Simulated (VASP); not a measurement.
# SnBr2: band edges, masses and strain, part 2 of 11

The runs below take SnBr2 at its given cell and follow the band edges through several levels. The start is a computed cell from the Materials Project.

VASP 6.6.1, plane waves and PAW; the level of theory is named at each step.

So far: Set-up; Relaxation of the atoms.

### Step 3. Bands on a dense mesh

Level of this step: PBEsol; plane waves and PAW (Sn_d, Br) (VASP).

A dense even mesh and a path are solved together, since either alone can miss a band edge.

INCAR

```
SYSTEM = SnBr2
PREC = Accurate
ENCUT = 400
EDIFF = 1E-06
NELM = 100
ISMEAR = 0
SIGMA = 0.02
LREAL = .FALSE.
ALGO = Normal
GGA = PS
NBANDS = 27
LORBIT = 11
LWAVE = .FALSE.
LCHARG = .FALSE.
KPAR = 4
ISIF = 2
```

POSCAR

```
SnBr2
1.0
    4.3298098040      0.0000000000      0.0000000000
   -2.1649049020      3.7497252830      0.0000000000
    0.0000000000      0.0000000000      6.5599050000
Sn Br
1 2
Direct
    0.0000000000      0.0000000000      0.5000000000
    0.6666666670      0.3333333330      0.2505099440
    0.3333333330      0.6666666670      0.7494900560
```

KPOINTS

```
Automatic mesh
0
Gamma
10 10 6
0 0 0
```

KPOINTS_OPT

```
Line mode
24
Line-mode
Reciprocal
  0.00000000   0.00000000   0.00000000 GAMMA
  0.50000000   0.00000000   0.00000000 M

  0.50000000   0.00000000   0.00000000 M
  0.33333333   0.33333333   0.00000000 K

  0.33333333   0.33333333   0.00000000 K
  0.00000000   0.00000000   0.00000000 GAMMA

  0.00000000   0.00000000   0.00000000 GAMMA
  0.00000000   0.00000000   0.50000000 A

  0.00000000   0.00000000   0.50000000 A
  0.50000000   0.00000000   0.50000000 L

  0.50000000   0.00000000   0.50000000 L
  0.33333333   0.33333333   0.50000000 H

  0.33333333   0.33333333   0.50000000 H
  0.00000000   0.00000000   0.50000000 A

  0.50000000   0.00000000   0.50000000 L
  0.50000000   0.00000000   0.00000000 M

  0.33333333   0.33333333   0.00000000 K
  0.33333333   0.33333333   0.50000000 H
```

The projector-augmented-wave data sets are Sn_d and Br (PBE family, release 64).

Run with:

```
$ mpirun -np 4 vasp_std
```

Log:

```text
[banner, memory and clock lines left out]
running    4 mpi-ranks, on    1 nodes
 distrk:  each k-point on    1 cores,    4 groups
 distr:  one band on    1 cores,    1 groups

 POSCAR found type information on POSCAR SnBr
 POSCAR found :  2 types and       3 ions
 [... a notice as in an earlier step ...]

 LDA part: xc-table for (Slater+PW92), standard interpolation
 POSCAR, INCAR and KPOINTS ok, starting setup
 FFT: planning ... GRIDC
 FFT: planning ... GRID_SOFT
 FFT: planning ... GRID
 WAVECAR not read
 entering main loop
       N       E                     dE             d eps       ncg     rms          rms(c)
DAV:   1     0.221278392927E+03    0.22128E+03   -0.10870E+04  3981   0.920E+02
DAV:   2     0.194383847149E+02   -0.20184E+03   -0.18762E+03  4170   0.279E+02
DAV:   3    -0.944748353207E+01   -0.28886E+02   -0.28467E+02  4744   0.982E+01
DAV:   4    -0.103970871007E+02   -0.94960E+00   -0.94824E+00  4687   0.203E+01
DAV:   5    -0.104167330640E+02   -0.19646E-01   -0.19644E-01  5313   0.298E+00    0.470E+00
DAV:   6    -0.101530589150E+02    0.26367E+00   -0.54228E-01  5532   0.371E+00    0.266E+00
DAV:   7    -0.101442890577E+02    0.87699E-02   -0.16105E-01  4420   0.152E+00    0.992E-01
DAV:   8    -0.101456804564E+02   -0.13914E-02   -0.19538E-02  4619   0.917E-01    0.137E-01
DAV:   9    -0.101456973760E+02   -0.16920E-04   -0.23716E-03  4870   0.284E-01    0.771E-02
DAV:  10    -0.101458153235E+02   -0.11795E-03   -0.26375E-04  4332   0.787E-02    0.400E-02
DAV:  11    -0.101458563793E+02   -0.41056E-04   -0.83471E-05  4526   0.495E-02    0.104E-02
DAV:  12    -0.101458560479E+02    0.33137E-06   -0.87299E-06  4675   0.164E-02
   1 F= -.10145856E+02 E0= -.10145856E+02  d E =-.331281E-21
 Start KPOINTS_OPT (optional k-point list driver)
k-point batch [1-72\216]
       N       E                     dE             ncg
DAV:   1    -0.253603094115E+04   -0.37877E+05     4026
DAV:   2    -0.169702142856E+05   -0.14434E+05     4232
DAV:   3    -0.190751678340E+05   -0.21050E+04     4650
DAV:   4    -0.191462746600E+05   -0.71107E+02     4817
DAV:   5    -0.191477530763E+05   -0.14784E+01     5285
DAV:   6    -0.191477963680E+05   -0.43292E-01     4840
DAV:   7    -0.191477995690E+05   -0.32010E-02     6036
DAV:   8    -0.191477995833E+05   -0.14273E-04     4240
DAV:   9    -0.191477995837E+05   -0.39857E-06     3565
[...]
k-point batch [145-216\216]
       N       E                     dE             ncg
DAV:   1    -0.265118981405E+04   -0.50693E+05     4028
DAV:   2    -0.170939873525E+05   -0.14443E+05     4233
DAV:   3    -0.191562695771E+05   -0.20623E+04     4789
DAV:   4    -0.192238230637E+05   -0.67553E+02     4628
DAV:   5    -0.192252539378E+05   -0.14309E+01     5424
DAV:   6    -0.192252958192E+05   -0.41881E-01     4946
DAV:   7    -0.192252988833E+05   -0.30641E-02     6187
DAV:   8    -0.192252988956E+05   -0.12351E-04     4274
DAV:   9    -0.192252988961E+05   -0.43734E-06     3755
```

Wall time 37 s (4 MPI ranks of Intel Xeon 6975P-C (Granite Rapids), shared host); peak memory 1.3 GiB.

From OUTCAR (step 3):

```text
The static configuration has the point symmetry D_3d.

 Found     72 irreducible k-points:

   k-points           NKPTS =     72   k-points in BZ     NKDIM =     72   number of bands    NBANDS=     27

   NELECT =      28.0000    total number of electrons

 E-fermi :   1.3593

 k-point     1 :       0.0000    0.0000    0.0000
  band No.  band energies     occupation
    ...
     10      -0.6109      2.00000
     11      -0.5597      2.00000
     12      -0.5597      2.00000
     13      -0.1357      2.00000
     14       0.0847      2.00000
     15       3.2435      0.00000
     16       4.7370      0.00000
     17       4.7370      0.00000
     18       7.8832      0.00000
     19       9.4837      0.00000
    ...

 k-point     2 :       0.1000   -0.0000    0.0000
  band No.  band energies     occupation
    ...
     10      -0.8266      2.00000
     11      -0.7190      2.00000
     12      -0.4301      2.00000
     13      -0.1372      2.00000
     14       0.5133      2.00000
     15       3.5095      0.00000
     16       4.5095      0.00000
     17       4.8208      0.00000
     18       8.2391      0.00000
     19       8.8470      0.00000
    ...

  Total       -0.2698141     -0.2698141     -0.0905612      0.0000000     -0.0000000      0.0000000
  in kB       -4.0589097     -4.0589097     -1.3623442      0.0000000     -0.0000000      0.0000000
  external PRESSURE =      -3.1600546 kB  Pullay stress =       0.0000000 kB

 POSITION                                       TOTAL-FORCE (eV/Angst)
 -----------------------------------------------------------------------------------
      0.00000      0.00000      3.27995        -0.000000      0.000000      0.000000
      2.16490      1.24991      1.64332         0.000000     -0.000000      0.000582
     -0.00000      2.49982      4.91658        -0.000000      0.000000     -0.000582
 -----------------------------------------------------------------------------------
    total drift:                               -0.000000     -0.000000      0.000000

  FREE ENERGIE OF THE ION-ELECTRON SYSTEM (eV)
  ---------------------------------------------------
  free  energy   TOTEN  =       -10.1458560479 eV

  energy  without entropy=      -10.1458560479  energy(sigma->0) =      -10.14585605

[... 6 parts as in an earlier step ...]

[... 7 further parts left out ...]
```

This step gave:

- SCF cycles: 12
- bands: 27
- irreducible k-points: 72
- Fermi energy: 1.359 eV
- pressure: -0.3160 GPa
- least gap on mesh and path: 1.752 eV
- least direct gap on mesh and path: 2.056 eV
- valence top at k: 0.3333, 0.3333, 0.5

Electronic bands along the path, in eV, zero at the valence-band top; v1 is the highest filled band, c1 the lowest empty one:

| point | v4 | v3 | v2 | v1 | c1 | c2 | c3 | c4 |
| --- | --- | --- | --- | --- | --- | --- | --- | --- |
| Γ | -1.83 | -1.83 | -1.40 | -1.18 | 1.98 | 3.47 | 3.47 | 6.62 |
| 0.48 of the way | -2.47 | -1.63 | -1.50 | -0.28 | 2.58 | 3.50 | 3.82 | 6.44 |
| M | -2.82 | -1.90 | -1.67 | -0.50 | 2.71 | 4.02 | 4.67 | 5.58 |
| 0.48 of the way | -2.80 | -1.99 | -1.93 | -0.38 | 3.29 | 4.09 | 4.59 | 5.93 |
| K | -2.95 | -2.10 | -2.10 | -0.34 | 4.14 | 4.14 | 4.41 | 6.69 |
| 0.52 of the way | -2.10 | -2.04 | -1.50 | -0.22 | 3.10 | 3.20 | 4.01 | 6.55 |
| Γ | -1.83 | -1.83 | -1.40 | -1.18 | 1.98 | 3.47 | 3.47 | 6.62 |
| 0.48 of the way | -1.92 | -1.77 | -1.77 | -0.64 | 1.88 | 3.42 | 3.42 | 6.92 |
| A | -1.95 | -1.73 | -1.73 | -0.30 | 1.75 | 3.35 | 3.35 | 7.48 |
| 0.48 of the way | -2.19 | -2.01 | -1.77 | -0.36 | 2.72 | 3.81 | 3.86 | 6.54 |
| L | -2.39 | -1.87 | -1.81 | -0.65 | 2.93 | 4.17 | 4.27 | 6.19 |
| 0.48 of the way | -2.76 | -1.73 | -1.63 | -0.31 | 3.25 | 3.90 | 4.21 | 6.67 |
| H | -3.18 | -1.59 | -1.59 | 0.00 | 3.55 | 3.55 | 4.29 | 7.72 |
| 0.52 of the way | -2.29 | -1.85 | -1.80 | -0.27 | 2.97 | 3.64 | 4.06 | 6.60 |
| A | -1.95 | -1.73 | -1.73 | -0.30 | 1.75 | 3.35 | 3.35 | 7.48 |
| jump to L | -2.39 | -1.87 | -1.81 | -0.65 | 2.93 | 4.17 | 4.27 | 6.19 |
| 0.52 of the way | -2.66 | -1.76 | -1.76 | -0.63 | 2.83 | 4.14 | 4.43 | 5.85 |
| M | -2.82 | -1.90 | -1.67 | -0.50 | 2.71 | 4.02 | 4.67 | 5.58 |
| jump to K | -2.95 | -2.10 | -2.10 | -0.34 | 4.14 | 4.14 | 4.41 | 6.69 |
| 0.52 of the way | -3.08 | -1.81 | -1.81 | -0.16 | 3.82 | 3.82 | 4.35 | 7.05 |
| H | -3.18 | -1.59 | -1.59 | 0.00 | 3.55 | 3.55 | 4.29 | 7.72 |

Of the projections kept (Sn, Br), the largest for each band there; the rest of the weight can lie on other orbitals:

```
point       v4       v3       v2       v1       c1       c2       c3       c4
    Γ  Br 0.97  Br 0.97  Br 0.95  Br 0.68  Sn 0.78  Sn 0.80  Sn 0.80  Br 0.55
    M  Br 0.87  Br 0.96  Br 0.97  Br 0.67  Sn 0.66  Sn 0.68  Sn 0.53  Br 0.63
    K  Br 0.81  Br 0.98  Br 0.98  Br 0.68  Sn 0.52  Sn 0.52  Sn 0.61  Br 0.77
    Γ  Br 0.97  Br 0.97  Br 0.95  Br 0.68  Sn 0.78  Sn 0.80  Sn 0.80  Br 0.55
    A  Br 0.91  Br 0.97  Br 0.97  Br 0.72  Sn 0.81  Sn 0.82  Sn 0.82  Br 0.61
    L  Br 0.85  Br 0.97  Br 0.95  Br 0.67  Sn 0.54  Sn 0.64  Sn 0.65  Br 0.58
```

At this level the gap is 1.75 eV.

On this path the gap is indirect, 1.75 eV, with the valence top at H and the conduction bottom at A. The least direct gap is 2.06 eV.

### Step 4. Effective masses

Masses follow from the curvature at each edge; two step lengths test the parabola and the numerical noise.

INCAR

```
SYSTEM = SnBr2
PREC = Accurate
ENCUT = 400
EDIFF = 1E-08
NELM = 100
ISMEAR = 0
SIGMA = 0.02
LREAL = .FALSE.
ALGO = Normal
GGA = PS
NBANDS = 20
LORBIT = 11
LWAVE = .FALSE.
LCHARG = .FALSE.
KPAR = 4
```

POSCAR is that of step 3.

KPOINTS

```
Automatic mesh
0
Gamma
8 8 4
0 0 0
```

KPOINTS_OPT

```
points round the band edges
26
Reciprocal
  0.3333333300   0.3333333300   0.5000000000 1
  0.0000000000   0.0000000000   0.5000000000 1
  0.3278204449   0.3360897725   0.5000000000 1
  0.3388462151   0.3305768875   0.5000000000 1
  0.3333333300   0.3285590315   0.5000000000 1
  0.3333333300   0.3381076285   0.5000000000 1
  0.3333333300   0.3333333300   0.4916476695 1
  0.3333333300   0.3333333300   0.5083523305 1
  0.3126600110   0.3436699895   0.5000000000 1
  0.3540066490   0.3229966705   0.5000000000 1
  0.3333333300   0.3154297106   0.5000000000 1
  0.3333333300   0.3512369494   0.5000000000 1
  0.3333333300   0.3333333300   0.4686787608 1
  0.3333333300   0.3333333300   0.5313212392 1
 -0.0055128851   0.0027564425   0.5000000000 1
  0.0055128851  -0.0027564425   0.5000000000 1
  0.0000000000  -0.0047742985   0.5000000000 1
  0.0000000000   0.0047742985   0.5000000000 1
  0.0000000000   0.0000000000   0.4916476695 1
  0.0000000000   0.0000000000   0.5083523305 1
 -0.0206733190   0.0103366595   0.5000000000 1
  0.0206733190  -0.0103366595   0.5000000000 1
  0.0000000000  -0.0179036194   0.5000000000 1
  0.0000000000   0.0179036194   0.5000000000 1
  0.0000000000   0.0000000000   0.4686787608 1
  0.0000000000   0.0000000000   0.5313212392 1
```

Run with:

```
$ mpirun -np 4 vasp_std
```

Log:

```text
[... set-up lines as in an earlier step ...]
 entering main loop
       N       E                     dE             d eps       ncg     rms          rms(c)
DAV:   1     0.214135658185E+03    0.21414E+03   -0.11620E+04  1412   0.123E+03
DAV:   2     0.147524665955E+02   -0.19938E+03   -0.19127E+03  1608   0.315E+02
DAV:   3    -0.966917237493E+01   -0.24422E+02   -0.24154E+02  1708   0.113E+02
DAV:   4    -0.103990977633E+02   -0.72993E+00   -0.72886E+00  1600   0.232E+01
DAV:   5    -0.104166822243E+02   -0.17584E-01   -0.17583E-01  1776   0.364E+00    0.469E+00
DAV:   6    -0.101531630285E+02    0.26352E+00   -0.65692E-01  1872   0.501E+00    0.264E+00
DAV:   7    -0.101442131369E+02    0.89499E-02   -0.17928E-01  1792   0.208E+00    0.101E+00
DAV:   8    -0.101455928661E+02   -0.13797E-02   -0.21740E-02  1704   0.122E+00    0.136E-01
DAV:   9    -0.101456423524E+02   -0.49486E-04   -0.21964E-03  1592   0.332E-01    0.819E-02
DAV:  10    -0.101457841370E+02   -0.14178E-03   -0.27682E-04  1528   0.920E-02    0.369E-02
DAV:  11    -0.101458231007E+02   -0.38964E-04   -0.73975E-05  1588   0.577E-02    0.623E-03
DAV:  12    -0.101458246254E+02   -0.15246E-05   -0.90424E-06  1652   0.191E-02    0.353E-03
DAV:  13    -0.101458249648E+02   -0.33946E-06   -0.71969E-07  1784   0.467E-03    0.165E-03
DAV:  14    -0.101458252130E+02   -0.24818E-06   -0.47513E-07  1508   0.475E-03    0.630E-04
DAV:  15    -0.101458252263E+02   -0.13280E-07   -0.51625E-08  1656   0.159E-03    0.286E-04
DAV:  16    -0.101458252358E+02   -0.95561E-08   -0.64321E-09  1116   0.628E-04
   1 F= -.10145825E+02 E0= -.10145825E+02  d E =-.214676E-12
 Start KPOINTS_OPT (optional k-point list driver)
k-point batch [1-26\26]
       N       E                     dE             ncg
DAV:   1    -0.577840631814E+03   -0.14418E+05     1044
DAV:   2    -0.576812309794E+04   -0.51903E+04     1236
DAV:   3    -0.640408715490E+04   -0.63596E+03     1240
DAV:   4    -0.642540130037E+04   -0.21314E+02     1236
DAV:   5    -0.642594352931E+04   -0.54223E+00     1340
DAV:   6    -0.642595986969E+04   -0.16340E-01     1304
DAV:   7    -0.642596081058E+04   -0.94089E-03     1476
DAV:   8    -0.642596081657E+04   -0.59933E-05     1336
DAV:   9    -0.642596081683E+04   -0.25207E-06     1140
DAV:  10    -0.642596081684E+04   -0.13705E-07      808
DAV:  11    -0.642596081684E+04   -0.19354E-08      768
```

Wall time 11 s (4 MPI ranks); peak memory 0.94 GiB; 40 s of CPU time.

Parts of OUTCAR (step 4):

```text
The static configuration has the point symmetry D_3d.

 Found     35 irreducible k-points:

   NELECT =      28.0000    total number of electrons

 E-fermi :   1.2847

 k-point     1 :       0.0000    0.0000    0.0000
  band No.  band energies     occupation
    ...
     10      -0.6109      2.00000
     11      -0.5597      2.00000
     12      -0.5597      2.00000
     13      -0.1356      2.00000
     14       0.0848      2.00000
     15       3.2438      0.00000
     16       4.7371      0.00000
     17       4.7371      0.00000
     18       7.8838      0.00000
     19       9.4843      0.00000
    ...

 k-point     2 :       0.1250    0.0000    0.0000
  band No.  band energies     occupation
    ...
     10      -0.8943      2.00000
     11      -0.8114      2.00000
     12      -0.4074      2.00000
     13      -0.1445      2.00000
     14       0.6457      2.00000
     15       3.6266      0.00000
     16       4.4402      0.00000
     17       4.8631      0.00000
     18       8.3585      0.00000
     19       8.6363      0.00000
    ...

  Total       -0.2707923     -0.2707923     -0.0920160      0.0000000     -0.0000000      0.0000000
  in kB       -4.0736252     -4.0736252     -1.3842291      0.0000000     -0.0000000      0.0000000
  external PRESSURE =      -3.1771598 kB  Pullay stress =       0.0000000 kB

 POSITION                                       TOTAL-FORCE (eV/Angst)
 -----------------------------------------------------------------------------------
      0.00000      0.00000      3.27995        -0.000000      0.000000     -0.000000
      2.16490      1.24991      1.64332         0.000000     -0.000000     -0.000045
     -0.00000      2.49982      4.91658        -0.000000      0.000000      0.000045
 -----------------------------------------------------------------------------------
    total drift:                               -0.000000     -0.000000      0.000000

  FREE ENERGIE OF THE ION-ELECTRON SYSTEM (eV)
  ---------------------------------------------------
  free  energy   TOTEN  =       -10.1458252358 eV

  energy  without entropy=      -10.1458252358  energy(sigma->0) =      -10.14582524

[... 9 parts as in an earlier step ...]

[... 5 further parts left out ...]
```

Numbers from this step:

```
SCF cycles           : 16
bands                : 20
irreducible k-points : 35
Fermi energy         : 1.285 eV
pressure             : -0.3177 GPa
```

Central differences; holes have negative curvature. Effective masses along the Cartesian axes:

| edge | band from the gap | direction | step (Å⁻¹) | mass (electron masses) |
| --- | --- | --- | --- | --- |
| VBM | -1 | x | 0.008 | -0.8541 |
| VBM | -1 | y | 0.008 | -0.8541 |
| VBM | -1 | z | 0.008 | -1.076 |
| VBM | -1 | x | 0.03 | -0.8724 |
| VBM | -1 | y | 0.03 | -0.872 |
| VBM | -1 | z | 0.03 | -1.079 |
| CBM | 1 | x | 0.008 | 0.2989 |
| CBM | 1 | y | 0.008 | 0.2989 |
| CBM | 1 | z | 0.008 | 1.383 |
| CBM | 1 | x | 0.03 | 0.3004 |
| CBM | 1 | y | 0.03 | 0.3004 |
| CBM | 1 | z | 0.03 | 1.391 |

The run ends at a pressure of -0.32 GPa.

(Continued in part 3 of 11.)

[Lines on the potential files, build, host, timing and source positions are cut from VASP's logs without a mark.]

[Logs are printed without paths, hosts, clocks, repeated set-up lines and the standing remarks that a program may print on its own settings, such as how far it seeks lower states.]

[Hosts, paths, dates, database ids (printed as entryN), source tags and the programs' standing remarks are cut or masked in the printed files.]

[In band tables of VASP the shares of atoms and orbitals are scaled to a sum of 1 inside the atoms' spheres.]
